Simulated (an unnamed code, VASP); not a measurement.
# TaSe2: VASP beside the unnamed code, part 2 of 2

Aim: how closely do two programs agree when they are given the same cell, functional and k mesh? The cell is taken from a series of VASP runs on this material, whose earlier steps may have relaxed, scaled or displaced it; both programs get it as it stands.

VASP 6.6.1 and the unnamed code.

So far: Starting point; VASP: zone-centre phonons, LDA.

## Step 3: unnamed code: zone-centre phonons, LDA

Level of this step: the unnamed code beside VASP: Kohn-Sham DFT, plane waves, LDA (unnamed code).

The unnamed code runs on its default PAW (the set named soft_2) files.

The same cell, functional (in two slightly different forms), mesh and smearing now go to the unnamed code, which takes its cutoff from its data sets.

File input.yaml:

```yaml
crystal:
  lattice:
    - [3.3971654232, 0.0, 0.0]
    - [-1.6985827116, 2.9420315574, 0.0]
    - [0.0, 0.0, 12.213356748]
  atoms:
    - { symbol: Ta, position: [0.0, 0.0, 0.75] }
    - { symbol: Ta, position: [0.0, 0.0, 0.25] }
    - { symbol: Se, position: [0.6666666667, 0.3333333333, 0.8860642009] }
    - { symbol: Se, position: [0.3333333333, 0.6666666667, 0.3860642009] }
    - { symbol: Se, position: [0.6666666667, 0.3333333333, 0.6139357991] }
    - { symbol: Se, position: [0.3333333333, 0.6666666667, 0.1139357991] }
hamiltonian:
  xc: lda
  pseudopotentials: { kind: paw }
kpoints:
  mp_grid: { grid: [12, 12, 4] }
scf:
  occupations: { method: methfessel_paxton, width: 0.15 }
phonons:
  method: dfpt
  qpoints: [[0, 0, 0]]
```

Command:

```bash
> dft run input.yaml --threads 4 --pin off --max-ram 9216MiB --backend cpu --events-out ev --progress --plain --runs-dir out
```

Numbers of over 12 decimals in the logs are rounded to 6 here.

The log of the run:

```text
Engine: dft, aarch64-unknown-linux-gnu
Pseudopotentials: kind: paw
Pseudopotential: Ta, paw, valence charge 13, recommended cutoff 420 eV (normal), Ta.paw
Pseudopotential: Se, paw, valence charge 16, recommended cutoff 420 eV (normal), Se.paw
Functional definition: SPW92
  exchange = slater_x
  correlation = pw_c
Crystal: 6 atoms, lattice volume = 122.067 Å³
Basis set: ecut = 420 eV, 2393 PW (Γ), exchange–correlation on 48×48×180 points (8 copies of the dense FFT grid, shifted against one another)
Bands: 54, of which v1, the nominal top of the filled ones, is band 45 counted from 1 (44 counted from 0)
Symmetry: 24 space group operations
k-points: 164 of 576 (irreducible under 2 space group operations, time reversal used)
Non-local potential: Ta, projectors of the file, l = 0: 3, l = 1: 2, l = 2: 2, l = 3: 1
Non-local potential: Se, projectors of the file, l = 0: 2, l = 1: 2, l = 2: 3, l = 3: 1
PAW form: soft (Blöchl's): semilocal exchange-correlation on the pseudo side does not see the compensation charge
PAW frozen core: Ta, regenerated for the run's functional, and the local potential with it (the file was generated under x = pbe(κ = 0.804, μ = 0.219515), c = pbe(β = 0.066725))
PAW frozen core: Se, regenerated for the run's functional, and the local potential with it (the file was generated under x = pbe(κ = 0.804, μ = 0.219515), c = pbe(β = 0.066725))
PAW one-centre angular grid: Ta, 590 points (default); XC on 64 Gauss nodes
PAW one-centre angular grid: Se, 590 points (default); XC on 64 Gauss nodes
Initial density: superposition of atomic densities (neutral atoms: chi_scale 0, normalization atom), corrected by the library's trained network
Initial wavefunctions: pseudopotential atomic-orbital guess
Functional: x = slater, c = lda
SCF iter   1: F=—  HF=-40903.322141 eV  |F-HF|=—  |Δ(HF+E_count)|=         —  Δρ=5.69e-3  dr2=1.82e-2  ethr=1.77e-3  ⟨swp⟩=5.2  Hψ=32574  notcnv=0
preconditioner: auto → LDOS  [metal: Δε(μ)=0.009 eV  Ē_g=8.538 eV  σ=0.150 eV  W_gap=0.05  n_scr=40 (ndim 8)  ℏωp=19.6 eV  f_vac=0.016  D(μ)=5.19/eV (n_scr^D=52)  β→1.0]
SCF iter   2: F=—  HF=-40903.322275 eV  |F-HF|=—  |Δ(HF+E_count)|=   1.35e-4  S|Δr|=    0.00e0  Δρ=1.03e-3  dr2=8.37e-4  ethr=2.02e-5  ⟨swp⟩=2.0  Hψ=17050  notcnv=0
SCF iter   3: F=—  HF=-40903.322284 eV  |F-HF|=—  |Δ(HF+E_count)|=   8.75e-6  S|Δr|=    0.00e0  Δρ=4.78e-4  dr2=4.17e-4  ethr=9.30e-7  ⟨swp⟩=2.0  Hψ=15762  notcnv=0
SCF iter   4: F=—  HF=-40903.322099 eV  |F-HF|=—  |Δ(HF+E_count)|=   1.86e-4  S|Δr|=    0.00e0  Δρ=2.02e-4  dr2=3.31e-5  ethr=4.63e-7  ⟨swp⟩=2.0  Hψ=15488  notcnv=0
SCF iter   5: F=—  HF=-40903.322092 eV  |F-HF|=—  |Δ(HF+E_count)|=   6.49e-6  S|Δr|=    0.00e0  Δρ=5.49e-5  dr2=2.27e-6  ethr=3.68e-8  ⟨swp⟩=2.0  Hψ=12216  notcnv=0
SCF iter   6: F=—  HF=-40903.322093 eV  |F-HF|=—  |Δ(HF+E_count)|=   1.04e-6  S|Δr|=    0.00e0  Δρ=1.34e-5  dr2=2.46e-7  ethr=2.52e-9  ⟨swp⟩=3.0  Hψ=16083  notcnv=0
SCF iter   7: F=—  HF=-40903.322093 eV  |F-HF|=—  |Δ(HF+E_count)|=   1.32e-8  S|Δr|=    0.00e0  Δρ=3.19e-6  dr2=2.79e-8  ethr=2.74e-10  ⟨swp⟩=2.0  Hψ=11238  notcnv=0
SCF iter   8: F=—  HF=-40903.322093 eV  |F-HF|=—  |Δ(HF+E_count)|=   2.20e-9  S|Δr|=    0.00e0  Δρ=1.12e-6  dr2=2.66e-9  ethr=3.10e-11  ⟨swp⟩=2.0  Hψ=10565  notcnv=0
SCF iter   9: F=—  HF=-40903.322093 eV  |F-HF|=—  |Δ(HF+E_count)|=  2.76e-10  S|Δr|=    0.00e0  Δρ=2.76e-7  dr2=1.91e-10  ethr=2.95e-12  ⟨swp⟩=2.0  Hψ=9965  notcnv=0
SCF iter  10: F=-40903.322093 eV  HF=-40903.322093 eV  |F-HF|=1.46e-11  |Δ(HF+E_count)|=  1.46e-11  S|Δr|=    0.00e0  Δρ=6.25e-8  dr2=3.42e-12  ethr=1.00e-12  ⟨swp⟩=9.2  Hψ=46362  notcnv=0
SCF 1 converged in 10 iterations: F = -40903.322093 eV  dr2 = 3.42e-12
  greatest PAW one-centre occupation: 1.000 electrons in one spin orbital (limit 2), on the Ta atom at site 1 (counted from 0), in its partial waves of l = 0
DFPT response loops at Γ: preconditioner auto → Kerker (q_TF=auto, 2.593 Å⁻¹) (partly filled bands, converged f_vac=0.015); β = 1.00, the filter's whole step (`scf.mixing.beta` (0.50) is not read by the response loops under this deck's `scf.mixing.preconditioner`; to damp them name `kerker` or `kerker_dos`, under which they read `scf.mixing.beta`, and type it under 1.00, their step now; both keys bind the ground state too); Broyden in place of MSR1
SCF converged after 10 iterations
Stability not checked: this state was not tested for a lower state beside it, because cold or Methfessel-Paxton smearing, or corrected tetrahedra, fill the levels in a way that the test cannot read (fill_not_monotonic; see scf.lower_state_search)
Free energy (F): -40903.322093 eV
Harris-Foulkes:  -40903.322093 eV  (|F-HF|=1.46e-11)
Internal energy: -40903.319680 eV  (E = F + TS)
E sigma→0 (E₀):  -40903.321490 eV
Entropy (-TS):   -0.002413 eV (-0.402 meV/atom)
Fermi energy:    12.151847 eV
--- Per-component energies (eV) ---
  E_band       = -1665.722988
  E_kinetic    = 1215.964677
  E_local      = -10482.814854  (includes V_loc(G=0)·N_el)
  E_nonlocal   = -2315.848328
  E_hartree    = 5053.508133
  E_xc         = -852.115293
  E_vxc        = -807.391347  (∫ρ·V_xc dr)
  E_paw        = -23605.882691  (= ΣΔE_a)
  E_vpaw       = 617.352610  (= ΣTr[D̂ρ^β])
  E_aug_tail   = -0.002111  (compensation charges beyond the density's cutoff)
  E_ewald      = -9925.516468
  E_core_change = 9.387255  (= ΣΔE_core)
  E_smearing   = -0.002413  (= −TS)
  E_closure    = 0.000000  (closes the sum)
  Σ components = -40903.322093   (vs F -40903.322093, Δ=0.00e0)
--- Band table (eV; the first three rows and the last of 164) ---
  k-point 0: bands = [... 41 lower, 11.3040, 11.3040, 12.3097, 12.4257, 13.5692, 15.2260, 15.2260, 15.3941, ... 5 higher]
  k-point 1: bands = [... 41 lower, 11.2940, 11.2940, 11.5008, 12.9910, 13.5202, 15.2395, 15.2395, 15.3525, ... 5 higher]
  k-point 2: bands = [... 41 lower, 11.2685, 11.2685, 11.2685, 13.3499, 13.3499, 15.2840, 15.2840, 15.2840, ... 5 higher]
  k-point 163: bands = [... 41 lower, 9.3564, 10.6175, 10.6175, 12.3023, 12.3023, 14.8859, 14.8859, 15.6988, ... 5 higher]
--- Phonons (Γ-DFPT): 4 representative perturbations + reference, on 164 of 576 k-points (Σ response iterations 13) ---
  k mesh reduced under 2 symmetry operations, with k and −k counted as one. Each operation leaves every solved perturbation unchanged. A smaller set is not used because it would not reduce the number of displacements times k-points to solve
  ASR residual: 2.855e-5 → 0.000e0 eV/Å²; symmetrization residual: 5.797e-5 eV/Å²
  ASR residual per site (eV/Å²): 2.85e-5 2.85e-5 2.58e-5 2.58e-5 2.58e-5 2.58e-5
  Γ frequencies (cm⁻¹): 0.00 0.00 0.00 26.91 26.91 45.30 137.54 137.54 139.52 139.52 207.45 207.45 211.95 211.95 227.93 236.02 248.39 270.49
  non-analytic LO–TO correction: not included (Born effective charges unavailable; polar crystals: no LO–TO splitting at Γ)
--- Phonons (arbitrary-q DFPT): 1 explicit q-point ---
  q = [0, 0, 0] (of the zone-centre solve; hermiticity 4.25e-6, symmetrization 2.83e-6): -0.00 0.00 0.00 26.91 26.91 45.30 137.54 137.54 139.52 139.52 207.45 207.45 211.95 211.95 227.93 236.02 248.39 270.49
  sum rule: each row above includes the acoustic sum rule's correction from the zone centre's row sums; it moved no ω² by more than (0.30 cm⁻¹)²
```

It took 2.8 min on 4 threads of Arm Neoverse V1, shared host; peak memory 3.2 GiB.

## Step 4: Side by side

Known differences besides the potentials themselves: the two LDA forms differ slightly; the data sets hold 90 valence electrons in the unnamed code (default PAW (the set named soft_2) files) and 46 in VASP; the cutoff is 420 eV in the unnamed code and 450 eV in VASP; VASP's log shows a relativistic correction to its local exchange, the unnamed code's none; VASP uses finite displacements, the unnamed code perturbation theory. Total energies have different zeros and are not compared.

Both answers:

```tsv
quantity	unnamed code	VASP	difference
optical mode 1 to 2 (cm⁻¹)	26.9	27.2	-0.3
optical mode 3 (cm⁻¹)	45.3	45.4	-0.1
optical mode 4 to 5 (cm⁻¹)	137.5	138.5	-0.66 %
optical mode 6 to 7 (cm⁻¹)	139.5	140.5	-0.69 %
optical mode 8 to 9 (cm⁻¹)	207.4	208.8	-0.63 %
optical mode 10 to 11 (cm⁻¹)	211.9	213.2	-0.59 %
optical mode 12 (cm⁻¹)	227.9	229.0	-0.48 %
optical mode 13 (cm⁻¹)	236.0	237.2	-0.49 %
optical mode 14 (cm⁻¹)	248.4	249.6	-0.49 %
optical mode 15 (cm⁻¹)	270.5	271.6	-0.43 %
```

Modes are paired by rising frequency and degeneracy, not by their patterns, so a pair may still set unlike modes beside each other.

## Step 5: What came out

```json
{"r.m.s. difference of the optical zone-centre modes, each program's sorted by frequency (zone-centre phonons, LDA)": "1.0 cm⁻¹", "difference in optical mode 6 to 7 (zone-centre phonons, LDA)": "-0.7 %"}
```

In words: The r.m.s. difference of the optical zone-centre modes, each program's sorted by frequency is 1.0 cm⁻¹ (zone-centre phonons, LDA). Among the rows given in per cent, the largest difference of the zone-centre phonons, LDA pair is in optical mode 6 to 7, -0.7 %. Such differences can come from data sets, numerical settings and the points named under the comparisons, not from the functional's error against experiment.

[Lines on the potential files, build, host, timing and source positions are cut from VASP's logs without a mark.]

[Logs are printed without paths, hosts, clocks, repeated set-up lines and the standing remarks that a program may print on its own settings, such as how far it seeks lower states.]

[Hosts, paths, dates, database ids (printed as entryN), source tags and the programs' standing remarks are cut or masked in the printed files.]
